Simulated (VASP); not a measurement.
# TiRh (P4/mmm) in VASP: a series of runs

TiRh is run at these levels: r2SCAN; tasks: single point.

Program: VASP 6.6.1. These are calculated values, not measurements. Logs are shortened: lines on timing, memory, paths and dates and some standing lists are left out, and cuts for length are marked.

### Step 1. The cell of the first run

Symmetry: P4/mmm, No. 123, tetragonal system. The conventional cell has a = 2.988 Å, b = 2.988 Å, c = 3.350 Å, α = 90.00°, β = 90.00°, γ = 90.00°. Ti (site symmetry 4/mmm) has 8 Rh at 2.70 Å and 6 Ti at 2.99 to 3.35 Å within 3.6 Å. Rh (site symmetry 4/mmm) has 8 Ti at 2.70 Å and 6 Rh at 2.99 to 3.35 Å within 3.6 Å.

### Step 2. Single point, r2SCAN

Contents of POSCAR:

```
TiRh
1.0
    2.9880000000      0.0000000000      0.0000000000
    0.0000000000      2.9880000000      0.0000000000
    0.0000000000      0.0000000000      3.3500000000
Ti Rh
1 1
Direct
    0.5000000000      0.5000000000      0.5000000000
    0.0000000000      0.0000000000      0.0000000000
```

Contents of INCAR.step1:

```
SYSTEM = TiRh
PREC = Accurate
ENCUT = 520
ISMEAR = 0
SIGMA = 0.15
LREAL = .False.
LASPH = .True.
NELM = 60
NBANDS = 20
GGA = PE
ALGO = Normal
EDIFF = 1E-4
LWAVE = .True.
LCHARG = .False.
```

Contents of INCAR.step2:

```
SYSTEM = TiRh
PREC = Accurate
ENCUT = 520
EDIFF = 1E-7
ISMEAR = 0
SIGMA = 0.15
LREAL = .False.
LASPH = .True.
NELM = 60
ALGO = Normal
ISIF = 2
LWAVE = .False.
LCHARG = .False.
METAGGA = R2SCAN
LMIXTAU = .True.
NBANDS = 20
ISTART = 1
```

Contents of KPOINTS:

```
regular mesh
0
Gamma
  16 16 14
  0 0 0
```

Potentials or basis: VASP PAW PBE potentials, release 64 (Ti_sv, Rh_pv).

Launch:

```console
> cat potpaw_PBE.64/Ti_sv/POTCAR potpaw_PBE.64/Rh_pv/POTCAR > POTCAR
> cp INCAR.step1 INCAR
> mpirun -np 1 vasp_std > vasp.out
> cp INCAR.step2 INCAR
> mpirun -np 1 vasp_std > vasp.out
```

OUTCAR:

```text
SYSTEM = TiRh
   PREC = Accurate
   ENCUT = 520
   EDIFF = 1E-7
   ISMEAR = 0
   LREAL = .False.
   LASPH = .True.
   NELM = 60
   ISIF = 2
   METAGGA = R2SCAN
   ISTART = 1

 ion  position               nearest neighbor table
   1  0.500  0.500  0.500-   2 2.70   2 2.70   2 2.70   2 2.70   2 2.70   2 2.70   2 2.70   2 2.70

   2  0.000  0.000  0.000-   1 2.70   1 2.70   1 2.70   1 2.70   1 2.70   1 2.70   1 2.70   1 2.70

  LATTYP: Found a simple tetragonal cell.
 ALAT       =     2.9880000000
 C/A-ratio  =     1.1211512718

  Lattice vectors:

 A1 = (   2.9880000000,   0.0000000000,   0.0000000000)
 A2 = (   0.0000000000,   2.9880000000,   0.0000000000)
 A3 = (   0.0000000000,   0.0000000000,   3.3500000000)

Analysis of symmetry for initial positions (statically):
=====================================================================
 Subroutine PRICEL returns:
 Original cell was already a primitive cell.

 Routine SETGRP: Setting up the symmetry group for a
 simple tetragonal supercell.

 Subroutine GETGRP returns: Found 16 space group operations
 (whereof 16 operations were pure point group operations)
 out of a pool of 16 trial point group operations.

The static configuration has the point symmetry D_4h.

Analysis of symmetry for dynamics (positions and initial velocities):
=====================================================================
 Subroutine PRICEL returns:
 Original cell was already a primitive cell.

 Routine SETGRP: Setting up the symmetry group for a
 simple tetragonal supercell.

 Subroutine GETGRP returns: Found 16 space group operations
 (whereof 16 operations were pure point group operations)
 out of a pool of 16 trial point group operations.

The dynamic configuration has the point symmetry D_4h.

 Subroutine INISYM returns: Found 16 space group operations
 (whereof 16 operations are pure point group operations),
 and found     1 'primitive' translations

----------------------------------------------------------------------------------------

                                     Primitive cell

  volume of cell :      29.9093

  direct lattice vectors                    reciprocal lattice vectors
     2.988000000  0.000000000  0.000000000     0.334672021  0.000000000  0.000000000
     0.000000000  2.988000000  0.000000000     0.000000000  0.334672021  0.000000000
     0.000000000  0.000000000  3.350000000     0.000000000  0.000000000  0.298507463

  length of vectors
     2.988000000  2.988000000  3.350000000     0.334672021  0.334672021  0.298507463

  position of ions in fractional coordinates (direct lattice)
     0.500000000  0.500000000  0.500000000
     0.000000000  0.000000000  0.000000000

  ion indices of the primitive-cell ions
   primitive index   ion index
                 1           1
                 2           2

----------------------------------------------------------------------------------------

 KPOINTS: regular mesh

Automatic generation of k-mesh.
 Grid dimensions read from file:
 generate k-points for:   16   16   14

 Generating k-lattice:

  Cartesian coordinates                     Fractional coordinates (reciprocal lattice)
     0.020917001  0.000000000  0.000000000     0.062500000  0.000000000  0.000000000
     0.000000000  0.020917001  0.000000000     0.000000000  0.062500000  0.000000000
     0.000000000  0.000000000  0.021321962     0.000000000  0.000000000  0.071428571

  Length of vectors
     0.020917001  0.020917001  0.021321962

  Shift w.r.t. Gamma in fractional coordinates (k-lattice)
     0.000000000  0.000000000  0.000000000

 Subroutine IBZKPT returns following result:
 ===========================================

 Found    360 irreducible k-points:

 Following reciprocal coordinates:
            Coordinates               Weight
  0.000000  0.000000  0.000000      1.000000
  0.062500  0.000000  0.000000      4.000000
  0.125000  0.000000  0.000000      4.000000
  0.187500  0.000000  0.000000      4.000000
  0.250000  0.000000  0.000000      4.000000
  0.312500  0.000000  0.000000      4.000000
[... 16 lines left out ...]
  0.437500  0.125000  0.000000      8.000000
  0.500000  0.125000  0.000000      4.000000
 [... further k-points ...]
   k-points           NKPTS =    360   k-points in BZ     NKDIM =    360   number of bands    NBANDS=     20
   number of dos      NEDOS =    301   number of ions     NIONS =      2
   total plane-waves  NPLWV =  16128
   dimension x,y,z NGX =    24 NGY =   24 NGZ =   28
   dimension x,y,z NGXF=    48 NGYF=   48 NGZF=   56
   ions per type =               1   1
   NGX,Y,Z   is equivalent  to a cutoff of  13.35, 13.35, 13.90 a.u.
   NGXF,Y,Z  is equivalent  to a cutoff of  26.71, 26.71, 27.79 a.u.
 SYSTEM =  TiRh
   PREC   = accura    normal or accurate (medium, high low for compatibility)
   ISTART =      1    job   : 0-new  1-cont  2-samecut
   ICHARG =      0    charge: 1-file 2-atom 10-const
   ISPIN  =      1    spin polarized calculation?
   LNONCOLLINEAR =      F non collinear calculations
   LSORBIT =      F    spin-orbit coupling
   LASPH  =      T    aspherical Exc in radial PAW
   ENCUT  =  520.0 eV  38.22 Ry    6.18 a.u.   5.56  5.56  6.23*2*pi/ulx,y,z
   NELM   =     60;   NELMIN=  2; NELMDL=  0     # of ELM steps
   EDIFF  = 0.1E-06   stopping-criterion for ELM
   LREAL  =      F    real-space projection
   EDIFFG = 0.1E-05   stopping-criterion for IOM
   NSW    =      0    number of steps for IOM
   IBRION =     -1    ionic relax: 0-MD 1-quasi-New 2-CG
   NFREE  =      0    steps in history (QN), initial steepest desc. (CG)
   ISIF   =      2    stress and relaxation
   ISYM   =      2    0-nonsym 1-usesym 2-fastsym
   POTIM  = 0.5000    time-step for ionic-motion
   TEBEG  =    0.0;   TEEND  =   0.0 temperature during run
   PSTRESS=    0.0 pullay stress
   NELECT =      27.0000    total number of electrons
   NUPDOWN=      -1.0000    fix difference up-down
   EMIN   =  10.00;   EMAX   =-10.00  energy-range for DOS
   EFERMI =   0.00;   METHOD = LEGACY
   ISMEAR =     0;   SIGMA  =   0.15  broadening in eV -4-tet -1-fermi 0-gaus
   EFERMI_NEDOS =   21; number of points for ismear=-14 and -15
   IALGO  =     38    algorithm
   IMIX   =      4    mixing-type and parameters
     AMIX     =   0.40;   BMIX     =  1.00
     AMIX_MAG =   1.60;   BMIX_MAG =  1.00
  volume/ion in A,a.u.               =      14.95       100.92
  Fermi-wavevector in a.u.,A,eV,Ry     =   1.582198  2.989920 34.060139  2.503350
  Thomas-Fermi vector in A             =   2.682157
   LORBIT       =      0    0 simple, 1 ext, 2 COOP (PROOUT), +10 PAW based schemes
   METAGGA = R2SCAN    functional components
   LHFCALC =     F    Hartree Fock is set to
   AEXX    =    0.0000 exact exchange contribution
   IVDW    =     0    specifies the selected vdW correction
   LEPSILON=     F    determine dielectric tensor
   LRPA    =     F    only Hartree local field effects (RPA)
 non-spin polarized calculation
 Gauss-broadening in eV      SIGMA  =   0.15
  energy-cutoff  :      520.00
  volume of cell :       29.91
 maximum number of plane-waves:       824
 NGX is ok and might be reduce to    24
   NGX = 11   NGY = 11   NGZ = 13

 number of electron      26.9999994 magnetization

 Free energy of the ion-electron system (eV)
  ---------------------------------------------------
  ext. energy  EPLUGINS =         0.00000000
  ---------------------------------------------------
  free energy    TOTEN  =       -38.69419301 eV

  energy without entropy =      -38.66581420  energy(sigma->0) =      -38.68000360

 E-fermi :  10.7570     XC(G=0): -13.9532

 val. band max:       10.7560784845   @ k =   0.1250   0.1250   0.2857
 cond. band min:      10.7589802463   @ k =   0.1250   0.0000   0.3571
 fundamental gap:      0.0029017618
 Fermi energy:        10.7569670431

 k-point     1 :       0.0000    0.0000    0.0000
  band No.  band energies     occupation
      1     -49.2022      2.00000
      2     -37.5208      2.00000
      3     -37.4945      2.00000
      4     -37.4945      2.00000
      5     -24.3366      2.00000
      6     -24.2408      2.00000
[... 12 lines left out ...]
     19      17.4694      0.00000
     20      21.0561      0.00000

 k-point     2 :       0.0625    0.0000    0.0000
  band No.  band energies     occupation
      1     -49.2011      2.00000
      2     -37.5201      2.00000
      3     -37.4999      2.00000
      4     -37.4940      2.00000
      5     -24.3361      2.00000
      6     -24.2525      2.00000
[... 12 lines left out ...]
     19      17.7825      0.00000
     20      20.6712      0.00000

 k-point     3 :       0.1250    0.0000    0.0000
  band No.  band energies     occupation
      1     -49.1980      2.00000
      2     -37.5182      2.00000
      3     -37.5152      2.00000
      4     -37.4924      2.00000
      5     -24.3349      2.00000
      6     -24.2859      2.00000
[... 12 lines left out ...]
     19      18.5752      0.00000
     20      19.7094      0.00000

 k-point     4 :       0.1875    0.0000    0.0000
  band No.  band energies     occupation
      1     -49.1935      2.00000
      2     -37.5380      2.00000
      3     -37.5153      2.00000
      4     -37.4900      2.00000
      5     -24.3355      2.00000
      6     -24.3331      2.00000
[... 12 lines left out ...]
     19      18.4906      0.00000
     20      19.6370      0.00000

 k-point     5 :       0.2500    0.0000    0.0000
  band No.  band energies     occupation
      1     -49.1881      2.00000
      2     -37.5648      2.00000
      3     -37.5118      2.00000
      4     -37.4872      2.00000
      5     -24.3938      2.00000
      6     -24.3310      2.00000
[... 12 lines left out ...]
     19      17.2365      0.00000
     20      20.8502      0.00000

 k-point     6 :       0.3125    0.0000    0.0000
  band No.  band energies     occupation
      1     -49.1827      2.00000
      2     -37.5916      2.00000
      3     -37.5084      2.00000
      4     -37.4844      2.00000
      5     -24.4515      2.00000
      6     -24.3289      2.00000
[... 12 lines left out ...]
     19      16.1005      0.00000
     20      22.1509      0.00000

 k-point     7 :       0.3750    0.0000    0.0000
  band No.  band energies     occupation
      1     -49.1781      2.00000
      2     -37.6141      2.00000
      3     -37.5054      2.00000
      4     -37.4820      2.00000
      5     -24.5001      2.00000
      6     -24.3271      2.00000
[... 12 lines left out ...]
     19      15.2270      0.00000
     20      23.4901      0.00000
[... 277 lines left out ...]
 k-point    20 :       0.2500    0.1250    0.0000
  band No.  band energies     occupation
      1     -49.1836      2.00000
      2     -37.5635      2.00000
      3     -37.5094      2.00000
      4     -37.5086      2.00000
      5     -24.3887      2.00000
      6     -24.3277      2.00000
[... 12 lines left out ...]
     19      17.7189      0.00000
     20      21.2432      0.00000

 k-point    21 :       0.3125    0.1250    0.0000
  band No.  band energies     occupation
      1     -49.1781      2.00000
      2     -37.5905      2.00000
      3     -37.5061      2.00000
      4     -37.5061      2.00000
      5     -24.4450      2.00000
      6     -24.3250      2.00000
[... 12 lines left out ...]
     19      16.4792      0.00000
     20      22.4272      0.00000

 k-point    22 :       0.3750    0.1250    0.0000
  band No.  band energies     occupation
      1     -49.1735      2.00000
      2     -37.6133      2.00000
      3     -37.5040      2.00000
      4     -37.5033      2.00000
      5     -24.4925      2.00000
      6     -24.3226      2.00000
[... 12 lines left out ...]
     19      15.4540      0.00000
     20      23.6864      0.00000

 k-point    23 :       0.4375    0.1250    0.0000
  band No.  band energies     occupation
      1     -49.1703      2.00000
      2     -37.6285      2.00000
      3     -37.5026      2.00000
      4     -37.5014      2.00000
      5     -24.5241      2.00000
      6     -24.3211      2.00000
[... 12 lines left out ...]
     19      14.7902      0.00000
     20      24.9129      0.00000

 k-point    24 :       0.5000    0.1250    0.0000
  band No.  band energies     occupation
      1     -49.1692      2.00000
      2     -37.6338      2.00000
      3     -37.5021      2.00000
      4     -37.5007      2.00000
      5     -24.5351      2.00000
      6     -24.3205      2.00000
[... 12 lines left out ...]
     19      14.5703      0.00000
     20      25.4624      0.00000

 [... further k-points ...]

------------------------ aborting loop because EDIFF is reached ----------------------------------------

  FORCE on cell =-STRESS in cart. coord.  units (eV):
  Direction    XX          YY          ZZ          XY          YZ          ZX
  --------------------------------------------------------------------------------------
  -------------------------------------------------------------------------------------
  Total       -0.5452880     -0.5452880     -0.1738451      0.0000000      0.0000000      0.0000000
  in kB      -29.2099320    -29.2099320     -9.3125139      0.0000000      0.0000000      0.0000000
  external PRESSURE =     -22.5774593 kB  Pullay stress =       0.0000000 kB

 VOLUME and BASIS-vectors are now :
 -----------------------------------------------------------------------------
  energy-cutoff  :      520.00
  volume of cell :       29.91
      direct lattice vectors                 reciprocal lattice vectors
     2.988000000  0.000000000  0.000000000     0.334672021  0.000000000  0.000000000
     0.000000000  2.988000000  0.000000000     0.000000000  0.334672021  0.000000000
     0.000000000  0.000000000  3.350000000     0.000000000  0.000000000  0.298507463

 POSITION                                       TOTAL-FORCE (eV/Angst)
 -----------------------------------------------------------------------------------
      1.49400      1.49400      1.67500         0.000000      0.000000      0.000000
      0.00000      0.00000      0.00000         0.000000      0.000000      0.000000
 -----------------------------------------------------------------------------------
    total drift:                                0.000000      0.000000     -0.000000

  FREE ENERGIE OF THE ION-ELECTRON SYSTEM (eV)
  ---------------------------------------------------
  free  energy   TOTEN  =       -38.6941930088 eV

  energy  without entropy=      -38.6658142005  energy(sigma->0) =      -38.68000360
```

It took 3.9 min on 1 thread of Intel Xeon 6975P-C (Granite Rapids), shared host; peak memory 0.32 GiB.

What came out:

```
Free energy            : -38.6942 eV
Pressure               : -2.3 GPa
Band gap on the k mesh : zero (an odd number of electrons rules out a gap without spin polarisation)
```

Levels at points of the mesh, in eV from the Fermi level:
```
           k point  band 9  band 10  band 11  band 12  band 13  band 14  band 15  band 16  band 17  band 18
(0.00, 0.00, 0.00)   -5.49    -5.34    -2.62    -2.62    -1.94     0.37     1.32     2.61     2.67     2.67
(0.50, 0.00, 0.00)   -4.00    -3.44    -3.29    -2.66    -1.86    -0.92    -0.22     0.65     1.20     1.61
(0.50, 0.50, 0.00)   -5.24    -4.40    -4.40    -0.45     0.70     1.29     1.29     2.07     2.88     2.88
(0.00, 0.00, 0.50)   -4.35    -4.08    -2.47    -2.47    -1.54    -1.29    -0.55     0.79     0.79     1.99
(0.50, 0.00, 0.50)   -5.31    -3.50    -3.34    -1.41     0.11     0.40     0.43     0.84     2.59     2.70
(0.50, 0.50, 0.50)   -4.16    -4.16    -2.15    -1.68    -1.68    -1.08    -0.42     2.41     2.93     8.92
```

Caveat: the PAW data sets were made with another functional, which shifts forces and pressure a little.

### Step 3. Single point, r2SCAN

POSCAR is that of step 2.

Contents of INCAR.step1:

```
SYSTEM = TiRh
PREC     = Accurate       ! precision mode
ENCUT    = 520            ! plane-wave cutoff, eV
ISMEAR   = 0              ! smearing method
SIGMA    = 0.15           ! smearing width, eV
LREAL    = .False.        ! projectors in reciprocal space
LASPH    = .True.         ! aspherical terms in the spheres
NELM     = 80             ! most SCF steps
NBANDS   = 20             ! bands
GGA      = PE             ! functional
ALGO     = Normal         ! electronic algorithm
EDIFF    = 1E-4           ! SCF threshold, eV
LWAVE    = .True.         ! write WAVECAR
LCHARG   = .False.        ! write CHGCAR
```

Contents of INCAR.step2:

```
SYSTEM = TiRh
PREC     = Accurate       ! precision mode
ENCUT    = 520            ! plane-wave cutoff, eV
EDIFF    = 1E-6           ! SCF threshold, eV
ISMEAR   = 0              ! smearing method
SIGMA    = 0.15           ! smearing width, eV
LREAL    = .False.        ! projectors in reciprocal space
LASPH    = .True.         ! aspherical terms in the spheres
NELM     = 80             ! most SCF steps
ALGO     = Normal         ! electronic algorithm
ISIF     = 2              ! what is computed and relaxed
LWAVE    = .False.        ! write WAVECAR
LCHARG   = .False.        ! write CHGCAR
METAGGA  = R2SCAN         ! meta-GGA
LMIXTAU  = .True.       
NBANDS   = 20             ! bands
ISTART   = 1
```

Contents of KPOINTS:

```
Automatic mesh
0
Gamma
  18 18 16
  0 0 0
```

Potentials or basis: VASP PAW PBE potentials, release 64 (Ti_sv, Rh_pv).

Launch:

```console
> cat potpaw_PBE.64/Ti_sv/POTCAR potpaw_PBE.64/Rh_pv/POTCAR > POTCAR
> cp INCAR.step1 INCAR
> mpirun -np 1 vasp_std > vasp.out
> cp INCAR.step2 INCAR
> mpirun -np 1 vasp_std > vasp.out
```

Wall time 5.4 min (1 thread of Intel Xeon 6975P-C (Granite Rapids), shared host); peak memory 0.39 GiB.

Results (log left out):

```
Free energy            : -38.6941 eV
Pressure               : -2.2 GPa
Band gap on the k mesh : zero (an odd number of electrons rules out a gap without spin polarisation)
```

Stress tensor (GPa, compression positive):
```
-2.92  0.00  0.00
 0.00 -2.92  0.00
 0.00  0.00 -0.76
```

Levels at points of the mesh, in eV from the Fermi level:
```
           k point  band 11  band 12  band 13  band 14  band 15  band 16
(0.00, 0.00, 0.00)    -2.61    -2.61    -1.93     0.37     1.32     2.61
(0.50, 0.00, 0.00)    -3.29    -2.66    -1.85    -0.92    -0.22     0.65
(0.50, 0.50, 0.00)    -4.39    -0.44     0.70     1.30     1.30     2.07
(0.00, 0.00, 0.50)    -2.46    -2.46    -1.54    -1.28    -0.54     0.79
(0.50, 0.00, 0.50)    -3.34    -1.41     0.11     0.40     0.43     0.84
(0.50, 0.50, 0.50)    -2.15    -1.67    -1.67    -1.08    -0.42     2.41
```

Caveat: the PAW data sets were made with another functional, which shifts forces and pressure a little.
